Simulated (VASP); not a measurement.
A run of VASP 6.6.1 is set up as follows.

The input INCAR:

```
SYSTEM = LuPd
ALGO     = Normal         ! electronic algorithm
EDIFF    = 1E-6           ! SCF threshold, eV
ENCUT    = 520            ! plane-wave cutoff, eV
GGA      = PS             ! functional
ISIF     = 2              ! what is computed and relaxed
ISMEAR   = 1              ! smearing method
LASPH    = .True.         ! aspherical terms in the spheres
LCHARG   = .False.        ! write CHGCAR
LREAL    = .False.        ! projectors in reciprocal space
LWAVE    = .False.        ! write WAVECAR
NBANDS   = 24             ! bands
NELM     = 80             ! most SCF steps
PREC     = Accurate       ! precision mode
SIGMA    = 0.1            ! smearing width, eV
```

File KPOINTS:

```
k-points
0
Gamma
  8 8 8
  0 0 0
```

The input POSCAR:

```
LuPd
1.0
    3.4150000000      0.0000000000      0.0000000000
    0.0000000000      3.4150000000      0.0000000000
    0.0000000000      0.0000000000      3.4150000000
Lu Pd
1 1
Direct
    0.0000000000      0.0000000000      0.0000000000
    0.5000000000      0.5000000000      0.5000000000
```

Potentials or basis: VASP PAW PBE potentials, release 64 (Lu, Pd).

Run with:

```console
$ cat potpaw_PBE.64/Lu/POTCAR potpaw_PBE.64/Pd/POTCAR > POTCAR
$ mpirun -np 1 vasp_std > vasp.out
```

(1) Estimate the band gap on the k mesh.

(2) Estimate the pressure.

Results:

(1) none (metal or under the smearing width).

(2) -2.0 GPa.

Caveat: the PAW data sets were made with another functional, which shifts forces and pressure a little.

Cost: the PBEsol single point behind this (2 atoms in its input) needed 38 s of wall time on one MPI rank of Intel Xeon Platinum 8375C (Ice Lake). The host was shared, so the time is rough.
